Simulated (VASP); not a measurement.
# NaSiNO (Cm) in VASP: single point with PBEsol

Aim: the single point of NaSiNO with PBEsol.

Everything below comes from runs of VASP 6.6.1. Logs are shortened: lines on timing, memory, paths and dates and some standing lists are left out, and cuts for length are marked.

## (1) The cell of the first run

It takes space group Cm (No. 8, monoclinic). Conventional cell: a = 8.999 Å, b = 9.714 Å, c = 6.159 Å, α = 90.00°, β = 132.93°, γ = 90.00°. Na (site symmetry m) has 1 O at 2.24 Å and 1 N at 2.30 Å and 1 Si at 2.98 Å within 3.0 Å. Within 1.6 Å of Si (site symmetry m) lie 1 N at 1.23 Å and 1 O at 1.26 Å. Within 1.6 Å of N (site symmetry m) lie 1 Si at 1.23 Å. Within 1.7 Å of O (site symmetry m) lie 1 Si at 1.26 Å.

## (2) Single point, PBEsol (C replaced by Si, lengths x 1.055, strained)

INCAR reads:

```
SYSTEM = NaSiNO
  ALGO = Normal
  EDIFF = 1E-6
  ENCUT = 520
  GGA = PS
  ISIF = 2
  ISMEAR = 0
  LASPH = .TRUE.
  LCHARG = .TRUE.
  LELF = .TRUE.
  LREAL = .FALSE.
  LVHAR = .TRUE.
  LWAVE = .FALSE.
  NBANDS = 19
  NELM = 100
  PREC = Accurate
  SIGMA = 0.02
```

KPOINTS reads:

```
k-points
0
G
  6 6 6
  0 0 0
```

POSCAR reads:

```
NaSiNO
1.0
    4.4997264158     -4.8570841709      0.0000000000
    4.4997264158      4.8570841709      0.0000000000
   -4.1942610668      0.0000000000      4.5096052262
Na Si N O
1 1 1 1
Direct
    0.9510450000      0.9510450000      0.4297140000
    0.0104630000      0.0104630000      0.0091220000
    0.1253180000      0.1253180000      0.2799880000
    0.8931750000      0.8931750000      0.7311770000
```

Potentials or basis: VASP PAW PBE potentials, release 64 (Na_pv, Si, N, O).

The run is started by

```sh
cat potpaw_PBE.64/Na_pv/POTCAR potpaw_PBE.64/Si/POTCAR potpaw_PBE.64/N/POTCAR potpaw_PBE.64/O/POTCAR > POTCAR
mpirun -np 1 vasp_std > vasp.out
```

OUTCAR:

```text
SYSTEM = NaSiNO
   EDIFF = 1E-6
   ENCUT = 520
   GGA = PS
   ISIF = 2
   ISMEAR = 0
   LASPH = .TRUE.
   LREAL = .FALSE.
   NELM = 100
   PREC = Accurate

 ion  position               nearest neighbor table
   1  0.951  0.951  0.430-   4 2.24
   2  0.010  0.010  0.009-   3 1.23   4 1.26
   3  0.125  0.125  0.280-   2 1.23
   4  0.893  0.893  0.731-   2 1.26   1 2.24

 -----------------------------------------------------------------------------
|                                                                             |
|           W    W    AA    RRRRR   N    N  II  N    N   GGGG   !!!           |
|           W    W   A  A   R    R  NN   N  II  NN   N  G    G  !!!           |
|           W    W  A    A  R    R  N N  N  II  N N  N  G       !!!           |
|           W WW W  AAAAAA  RRRRR   N  N N  II  N  N N  G  GGG   !            |
|           WW  WW  A    A  R   R   N   NN  II  N   NN  G    G                |
|           W    W  A    A  R    R  N    N  II  N    N   GGGG   !!!           |
|                                                                             |
|     The distance between some ions is very small. Please check the          |
|     nearest-neighbor list in the OUTCAR file.                               |
|     I HOPE YOU KNOW WHAT YOU ARE DOING!                                     |
|                                                                             |
 -----------------------------------------------------------------------------

  LATTYP: Found a base centered monoclinic cell.
 ALAT       =     8.9994528316
 B/A-ratio  =     1.0794176628
 C/A-ratio  =     0.6843305951
 COS(beta)  =    -0.6810412181

  Lattice vectors:

 A1 = (   4.4997264158,  -4.8570841709,   0.0000000000)
 A2 = (   4.4997264158,   4.8570841709,   0.0000000000)
 A3 = (  -4.1942610668,   0.0000000000,   4.5096052262)

Analysis of symmetry for initial positions (statically):
=====================================================================
 Subroutine PRICEL returns:
 Original cell was already a primitive cell.

 Routine SETGRP: Setting up the symmetry group for a
 base centered monoclinic supercell.

 Subroutine GETGRP returns: Found  2 space group operations
 (whereof  2 operations were pure point group operations)
 out of a pool of  4 trial point group operations.

The static configuration has the point symmetry C_1h.

Analysis of symmetry for dynamics (positions and initial velocities):
=====================================================================
 Subroutine PRICEL returns:
 Original cell was already a primitive cell.

 Routine SETGRP: Setting up the symmetry group for a
 base centered monoclinic supercell.

 Subroutine GETGRP returns: Found  2 space group operations
 (whereof  2 operations were pure point group operations)
 out of a pool of  4 trial point group operations.

The dynamic configuration has the point symmetry C_1h.

 Subroutine INISYM returns: Found  2 space group operations
 (whereof  2 operations are pure point group operations),
 and found     1 'primitive' translations

----------------------------------------------------------------------------------------

                                     Primitive cell

  volume of cell :     197.1198

  direct lattice vectors                    reciprocal lattice vectors
     4.499726416 -4.857084171  0.000000000     0.111117867 -0.102942420  0.103347703
     4.499726416  4.857084171  0.000000000     0.111117867  0.102942420  0.103347703
    -4.194261067  0.000000000  4.509605226     0.000000000  0.000000000  0.221748900

  length of vectors
     6.621087861  6.621087861  6.158600912     0.183371399  0.183371399  0.221748900

  position of ions in fractional coordinates (direct lattice)
     0.951045000  0.951045000  0.429714000
     0.010463000  0.010463000  0.009122000
     0.125318000  0.125318000  0.279988000
     0.893175000  0.893175000  0.731177000

  ion indices of the primitive-cell ions
   primitive index   ion index
                 1           1
                 2           2
                 3           3
                 4           4

----------------------------------------------------------------------------------------

 KPOINTS: k-points

Automatic generation of k-mesh.
 Grid dimensions read from file:
 generate k-points for:    6    6    6

 Generating k-lattice:

  Cartesian coordinates                     Fractional coordinates (reciprocal lattice)
     0.018519644 -0.017157070  0.017224617     0.166666667 -0.000000000  0.000000000
     0.018519644  0.017157070  0.017224617    -0.000000000  0.166666667  0.000000000
     0.000000000  0.000000000  0.036958150     0.000000000  0.000000000  0.166666667

  Length of vectors
     0.030561900  0.030561900  0.036958150

  Shift w.r.t. Gamma in fractional coordinates (k-lattice)
     0.000000000  0.000000000  0.000000000

 Subroutine IBZKPT returns following result:
 ===========================================

 Found     68 irreducible k-points:

 Following reciprocal coordinates:
            Coordinates               Weight
  0.000000  0.000000  0.000000      1.000000
  0.166667 -0.000000  0.000000      4.000000
  0.333333  0.000000  0.000000      4.000000
  0.500000  0.000000  0.000000      2.000000
  0.166667  0.166667  0.000000      2.000000
  0.333333  0.166667  0.000000      4.000000
[... 16 lines left out ...]
 -0.333333  0.166667  0.166667      4.000000
 -0.166667  0.166667  0.166667      4.000000
 [... further k-points ...]
   k-points           NKPTS =     68   k-points in BZ     NKDIM =     68   number of bands    NBANDS=     19
   number of dos      NEDOS =    301   number of ions     NIONS =      4
   total plane-waves  NPLWV = 120000
   dimension x,y,z NGX =    50 NGY =   50 NGZ =   48
   dimension x,y,z NGXF=   100 NGYF=  100 NGZF=   96
   ions per type =               1   1   1   1
   NGX,Y,Z   is equivalent  to a cutoff of  12.55, 12.55, 12.96 a.u.
   NGXF,Y,Z  is equivalent  to a cutoff of  25.11, 25.11, 25.91 a.u.
 SYSTEM =  NaSiNO
   PREC   = accura    normal or accurate (medium, high low for compatibility)
   ISTART =      0    job   : 0-new  1-cont  2-samecut
   ICHARG =      2    charge: 1-file 2-atom 10-const
   ISPIN  =      1    spin polarized calculation?
   LNONCOLLINEAR =      F non collinear calculations
   LSORBIT =      F    spin-orbit coupling
   LASPH  =      T    aspherical Exc in radial PAW
   ENCUT  =  520.0 eV  38.22 Ry    6.18 a.u.  12.31 12.31 11.45*2*pi/ulx,y,z
   NELM   =    100;   NELMIN=  2; NELMDL= -5     # of ELM steps
   EDIFF  = 0.1E-05   stopping-criterion for ELM
   LREAL  =      F    real-space projection
   EDIFFG = 0.1E-04   stopping-criterion for IOM
   NSW    =      0    number of steps for IOM
   IBRION =     -1    ionic relax: 0-MD 1-quasi-New 2-CG
   NFREE  =      0    steps in history (QN), initial steepest desc. (CG)
   ISIF   =      2    stress and relaxation
   ISYM   =      2    0-nonsym 1-usesym 2-fastsym
   POTIM  = 0.5000    time-step for ionic-motion
   TEBEG  =    0.0;   TEEND  =   0.0 temperature during run
   PSTRESS=    0.0 pullay stress
   NELECT =      22.0000    total number of electrons
   NUPDOWN=      -1.0000    fix difference up-down
   EMIN   =  10.00;   EMAX   =-10.00  energy-range for DOS
   EFERMI =   0.00;   METHOD = LEGACY
   ISMEAR =     0;   SIGMA  =   0.02  broadening in eV -4-tet -1-fermi 0-gaus
   EFERMI_NEDOS =   21; number of points for ismear=-14 and -15
   IALGO  =     38    algorithm
   IMIX   =      4    mixing-type and parameters
     AMIX     =   0.40;   BMIX     =  1.00
     AMIX_MAG =   1.60;   BMIX_MAG =  1.00
  volume/ion in A,a.u.               =      49.28       332.56
  Fermi-wavevector in a.u.,A,eV,Ry     =   0.788205  1.489491  8.452844  0.621267
  Thomas-Fermi vector in A             =   1.893099
   LORBIT       =      0    0 simple, 1 ext, 2 COOP (PROOUT), +10 PAW based schemes
   GGA     = PS    functional components
   LHFCALC =     F    Hartree Fock is set to
   AEXX    =    0.0000 exact exchange contribution
   IVDW    =     0    specifies the selected vdW correction
   LEPSILON=     F    determine dielectric tensor
   LRPA    =     F    only Hartree local field effects (RPA)
 non-spin polarized calculation
 Gauss-broadening in eV      SIGMA  =   0.02
  energy-cutoff  :      520.00
  volume of cell :      197.12
 maximum number of plane-waves:      5332
 NGX is ok and might be reduce to    50
   NGX = 25   NGY = 25   NGZ = 23

 number of electron      22.0000000 magnetization

 Free energy of the ion-electron system (eV)
  ---------------------------------------------------
  ext. energy  EPLUGINS =         0.00000000
  ---------------------------------------------------
  free energy    TOTEN  =       -12.30310869 eV

  energy without entropy =      -12.30310869  energy(sigma->0) =      -12.30310869

 E-fermi :  -3.1482     XC(G=0):  -3.9836

 val. band max:       -3.3267506194   @ k =   0.0000   0.0000   0.0000
 cond. band min:      -1.0022867730   @ k =   0.0000   0.0000   0.0000
 fundamental gap:      2.3244638465
 Fermi energy:        -3.1481902968

 k-point     1 :       0.0000    0.0000    0.0000
  band No.  band energies     occupation
      1     -25.8885      2.00000
      2     -25.8802      2.00000
      3     -25.7169      2.00000
      4     -22.7312      2.00000
      5     -16.2458      2.00000
      6      -7.5447      2.00000
[... 11 lines left out ...]
     18       4.7126      0.00000
     19       5.3296      0.00000

 k-point     2 :       0.1667   -0.0000    0.0000
  band No.  band energies     occupation
      1     -25.8885      2.00000
      2     -25.8802      2.00000
      3     -25.7169      2.00000
      4     -22.7312      2.00000
      5     -16.2459      2.00000
      6      -7.5453      2.00000
[... 11 lines left out ...]
     18       4.7593      0.00000
     19       5.1792      0.00000

 k-point     3 :       0.3333    0.0000    0.0000
  band No.  band energies     occupation
      1     -25.8885      2.00000
      2     -25.8802      2.00000
      3     -25.7169      2.00000
      4     -22.7311      2.00000
      5     -16.2459      2.00000
      6      -7.5464      2.00000
[... 11 lines left out ...]
     18       4.6662      0.00000
     19       5.1722      0.00000

 k-point     4 :       0.5000    0.0000    0.0000
  band No.  band energies     occupation
      1     -25.8885      2.00000
      2     -25.8802      2.00000
      3     -25.7169      2.00000
      4     -22.7310      2.00000
      5     -16.2459      2.00000
      6      -7.5469      2.00000
[... 11 lines left out ...]
     18       4.6196      0.00000
     19       5.1013      0.00000

 k-point     5 :       0.1667    0.1667    0.0000
  band No.  band energies     occupation
      1     -25.8885      2.00000
      2     -25.8802      2.00000
      3     -25.7169      2.00000
      4     -22.7311      2.00000
      5     -16.2459      2.00000
      6      -7.5462      2.00000
[... 11 lines left out ...]
     18       5.1244      0.00000
     19       5.1701      0.00000
[... 334 lines left out ...]
      2     -25.8802      2.00000
      3     -25.7179      2.00000
      4     -22.7280      2.00000
      5     -16.2503      2.00000
      6      -7.5525      2.00000
[... 11 lines left out ...]
     18       5.1353      0.00000
     19       5.6176      0.00000

 k-point    22 :       0.5000    0.1667    0.1667
  band No.  band energies     occupation
      1     -25.8887      2.00000
      2     -25.8802      2.00000
      3     -25.7179      2.00000
      4     -22.7280      2.00000
      5     -16.2502      2.00000
      6      -7.5524      2.00000
[... 11 lines left out ...]
     18       5.2045      0.00000
     19       5.6743      0.00000

 k-point    23 :      -0.3333    0.1667    0.1667
  band No.  band energies     occupation
      1     -25.8887      2.00000
      2     -25.8802      2.00000
      3     -25.7179      2.00000
      4     -22.7280      2.00000
      5     -16.2501      2.00000
      6      -7.5516      2.00000
[... 11 lines left out ...]
     18       5.0672      0.00000
     19       5.5265      0.00000

 k-point    24 :      -0.1667    0.1667    0.1667
  band No.  band energies     occupation
      1     -25.8887      2.00000
      2     -25.8802      2.00000
      3     -25.7179      2.00000
      4     -22.7281      2.00000
      5     -16.2502      2.00000
      6      -7.5511      2.00000
[... 11 lines left out ...]
     18       4.9505      0.00000
     19       5.3206      0.00000

 [... further k-points ...]
[... 5 lines left out ...]
  --------------------------------------------------------------------------------------
  -------------------------------------------------------------------------------------
  Total       -0.6523836     -0.1765594     94.0176792      0.0000000      0.0000000     -8.6091294
  in kB       -5.3025330     -1.4350637    764.1697628      0.0000000      0.0000000    -69.9744600
  external PRESSURE =     252.4773887 kB  Pullay stress =       0.0000000 kB

 VOLUME and BASIS-vectors are now :
 -----------------------------------------------------------------------------
  energy-cutoff  :      520.00
  volume of cell :      197.12
      direct lattice vectors                 reciprocal lattice vectors
     4.499726416 -4.857084171  0.000000000     0.111117867 -0.102942420  0.103347703
     4.499726416  4.857084171  0.000000000     0.111117867  0.102942420  0.103347703
    -4.194261067  0.000000000  4.509605226     0.000000000  0.000000000  0.221748900

 POSITION                                       TOTAL-FORCE (eV/Angst)
 -----------------------------------------------------------------------------------
      6.75655      0.00000      1.93784         0.168309      0.000000      0.162804
      0.05590      0.00000      0.04114         0.974303      0.000000    -12.614088
     -0.04655      0.00000      1.26264        -4.572000      0.000000     44.205775
      4.97134      0.00000      3.29732         3.429387      0.000000    -31.754491
 -----------------------------------------------------------------------------------
    total drift:                                0.000506     -0.000000     -0.000290

  FREE ENERGIE OF THE ION-ELECTRON SYSTEM (eV)
  ---------------------------------------------------
  free  energy   TOTEN  =       -12.3031086852 eV

  energy  without entropy=      -12.3031086852  energy(sigma->0) =      -12.30310869
```

Run time: 2.8 min. Hardware: 1 thread of Intel Xeon 6975P-C (Granite Rapids), shared host; peak memory 0.5 GiB.

What came out:

| Property | Result |
| --- | --- |
| Free energy | -12.3031 eV |
| Pressure | 25.2 GPa |
| Largest force | 44.442 eV/Å |
| Band gap on the k mesh | 2.32 eV |

Forces in eV/Å, atoms in the order of the input:
```
Na    0.168   0.000   0.163
Si    0.974   0.000 -12.614
N    -4.572   0.000  44.206
O     3.429   0.000 -31.754
```

Caveat: the cell differs from its parent crystal (C replaced by Si, lengths x 1.055, strained); atoms lie so close that the PAW spheres overlap strongly, which falsifies energies and pressures; the stress differs along the axes, from -1 to 76 GPa; the PAW data sets were made with another functional, which shifts forces and pressure a little. A k mesh can miss the band edges.
